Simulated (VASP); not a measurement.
# A VASP 6.6.1 single-point calculation on RbMgF₃

INCAR

```
NELM = 120
ALGO = All
ISIF = 2
LWAVE = .FALSE.
NBANDS = 24
ISMEAR = -1
PREC = Accurate
NSW = 0
EDIFF = 1E-7
ENCUT = 520
IBRION = -1
LCHARG = .FALSE.
LASPH = .TRUE.
GGA = PE
SIGMA = 0.02
LREAL = .FALSE.
```

KPOINTS

```
KPOINTS created by Atomic Simulation Environment
0
Gamma
6 6 6
0 0 0
```

POSCAR

```
Rb Mg F
 1.0000000000000000
     4.0265010891999999    0.0000000000000000    0.0000000000000000
     0.0000000000000000    4.0265010891999999    0.0000000000000000
     0.0000000000000000    0.0000000000000000    4.0593820841000001
 Rb  Mg  F
   1   1   3
Cartesian
  0.0000000000000000  0.0000000000000000  0.0000000000000000
  2.0132505446000000  2.0132505446000000  2.0296910420500001
  0.0000000000000000  2.0132505446000000  2.0296910420500001
  2.0132505446000000  0.0000000000000000  2.0296910420500001
  2.0132505446000000  2.0132505446000000  0.0000000000000000
```

The recommended PBE PAW datasets give the neutral cell 32 valence electrons.

Command

```
mpirun -np 1 vasp_std
```

OSZICAR

```
N       E                     dE             d eps       ncg     rms           ort
DAV:   1     0.179658520181E+03    0.17966E+03   -0.19197E+04   960   0.133E+03
DAV:   2    -0.175472529150E+02   -0.19721E+03   -0.18957E+03   960   0.285E+02
DAV:   3    -0.261341695357E+02   -0.85869E+01   -0.85560E+01   960   0.567E+01
DAV:   4    -0.263417414515E+02   -0.20757E+00   -0.20756E+00   960   0.748E+00
DAV:   5    -0.263437280990E+02   -0.19866E-02   -0.19866E-02   960   0.590E-01
SDA:   6    -0.202505067244E+02    0.60932E+01   -0.19866E-02   960   0.187E+02   0.000E+00
CGA:   7    -0.236916381914E+02   -0.34411E+01   -0.34320E+01   960   0.773E+00  -0.195E+00
CGA:   8    -0.239701268645E+02   -0.27849E+00   -0.27987E+00   960   0.214E+00  -0.892E-02
CGA:   9    -0.240515018919E+02   -0.81375E-01   -0.81888E-01   960   0.301E-01  -0.296E-02
CGA:  10    -0.240616150085E+02   -0.10113E-01   -0.10117E-01   960   0.372E-02  -0.166E-04
CGA:  11    -0.240627632238E+02   -0.11482E-02   -0.11482E-02   960   0.398E-03   0.161E-06
CGA:  12    -0.240628897078E+02   -0.12648E-03   -0.12630E-03   960   0.639E-04   0.269E-05
CGA:  13    -0.240629124556E+02   -0.22748E-04   -0.22611E-04   960   0.141E-04   0.144E-05
CGA:  14    -0.240629185301E+02   -0.60746E-05   -0.60136E-05   960   0.337E-05   0.403E-06
CGA:  15    -0.240629200694E+02   -0.15392E-05   -0.14809E-05   960   0.844E-06   0.400E-06
CGA:  16    -0.240629205679E+02   -0.49853E-06   -0.49396E-06   960   0.272E-06   0.201E-07
CGA:  17    -0.240629207079E+02   -0.13997E-06   -0.15646E-06   960   0.943E-07  -0.679E-07
CGA:  18    -0.240629207269E+02   -0.19059E-07   -0.19810E-07   960   0.283E-07   0.122E-07
   1 F= -.24062921E+02 E0= -.24062921E+02  d E =-.560087E-13
```

From OUTCAR

```
k-points           NKPTS =     40   k-points in BZ     NKDIM =     40   number of bands    NBANDS=     24

   NELECT =      32.0000    total number of electrons

   dimension x,y,z NGX =    30 NGY =   30 NGZ =   30
   dimension x,y,z NGXF=    60 NGYF=   60 NGZF=   60

  energy-cutoff  :      520.00
  volume of cell :       65.81
      direct lattice vectors                 reciprocal lattice vectors
     4.026501089  0.000000000  0.000000000     0.248354583  0.000000000  0.000000000
     0.000000000  4.026501089  0.000000000     0.000000000  0.248354583  0.000000000
     0.000000000  0.000000000  4.059382084     0.000000000  0.000000000  0.246342911

 k-points in reciprocal lattice and weights: KPOINTS created by Atomic Simulation Env
   0.00000000  0.00000000  0.00000000       0.005
   0.16666667  0.00000000  0.00000000       0.019
   0.33333333  0.00000000  0.00000000       0.019
   0.50000000  0.00000000  0.00000000       0.009
   0.16666667  0.16666667  0.00000000       0.019
   0.33333333  0.16666667  0.00000000       0.037
   0.50000000  0.16666667  0.00000000       0.019
   0.33333333  0.33333333  0.00000000       0.019
   ...

 E-fermi :  -0.8757

 k-point     1 :       0.0000    0.0000    0.0000
  band No.  band energies     occupation
      1     -23.5414      2.00000
      2     -21.2766      2.00000
      3     -20.8467      2.00000
      4     -20.8215      2.00000
      5      -7.6739      2.00000
      6      -7.6544      2.00000
      7      -7.6544      2.00000
      8      -3.5698      2.00000
      9      -3.5698      2.00000
     10      -3.5377      2.00000
     11      -2.0432      2.00000
     12      -2.0242      2.00000
     13      -2.0242      2.00000
     14      -1.5995      2.00000
     15      -1.5932      2.00000
     16      -1.5932      2.00000
     17       6.0157      0.00000
     18       8.3923      0.00000
     19       8.4346      0.00000
     20      11.0479      0.00000
     21      11.0479      0.00000
     22      11.1239      0.00000
     23      12.5515      0.00000
     24      15.5566      0.00000

 k-point     2 :       0.1667    0.0000    0.0000
  band No.  band energies     occupation
      1     -23.5096      2.00000
      2     -21.2751      2.00000
      3     -20.8773      2.00000
      4     -20.8242      2.00000
      5      -7.6389      2.00000
      6      -7.6282      2.00000
      7      -7.6090      2.00000
      8      -3.5900      2.00000
      9      -3.5783      2.00000
     10      -3.5506      2.00000
     11      -2.0932      2.00000
     12      -2.0924      2.00000
     13      -2.0778      2.00000
     14      -1.8652      2.00000
     15      -1.6648      2.00000
     16      -1.6602      2.00000
     17       6.5283      0.00000
     18       8.6966      0.00000
     19       8.8189      0.00000
     20      11.1961      0.00000
     21      11.2215      0.00000
     22      11.2774      0.00000
     23      12.5302      0.00000
     24      15.5132      0.00000

 ...

  Total        2.0614562      2.0614562      1.7551919      0.0000000      0.0000000      0.0000000
  in kB       50.1844437     50.1844437     42.7286926      0.0000000      0.0000000      0.0000000
  external PRESSURE =      47.6991933 kB  Pullay stress =       0.0000000 kB

 POSITION                                       TOTAL-FORCE (eV/Angst)
 -----------------------------------------------------------------------------------
      0.00000      0.00000      0.00000         0.000000      0.000000      0.000000
      2.01325      2.01325      2.02969         0.000000      0.000000      0.000000
      0.00000      2.01325      2.02969         0.000000      0.000000      0.000000
      2.01325      0.00000      2.02969         0.000000      0.000000      0.000000
      2.01325      2.01325      0.00000         0.000000      0.000000      0.000000
 -----------------------------------------------------------------------------------
    total drift:                                0.000000      0.000000     -0.000000

  FREE ENERGIE OF THE ION-ELECTRON SYSTEM (eV)
  ---------------------------------------------------
  free  energy   TOTEN  =       -24.0629207269 eV

  energy  without entropy=      -24.0629207269  energy(sigma->0) =      -24.06292073
```

It converged. Results: gap between bands v and c on the k mesh 7.44 eV; least direct gap on the k mesh 7.61 eV; pressure 4.8 GPa. Band v is the last that the valence electrons fill when counted band by band, and c is the next.

On sound settings PBE gives a gap of 7.44 eV on its mesh and a pressure of 4.8 GPa for the intended cell.

The run took about 49 s on one core of a shared host (Intel Xeon Platinum 8488C) and held 0.25 GiB at most.
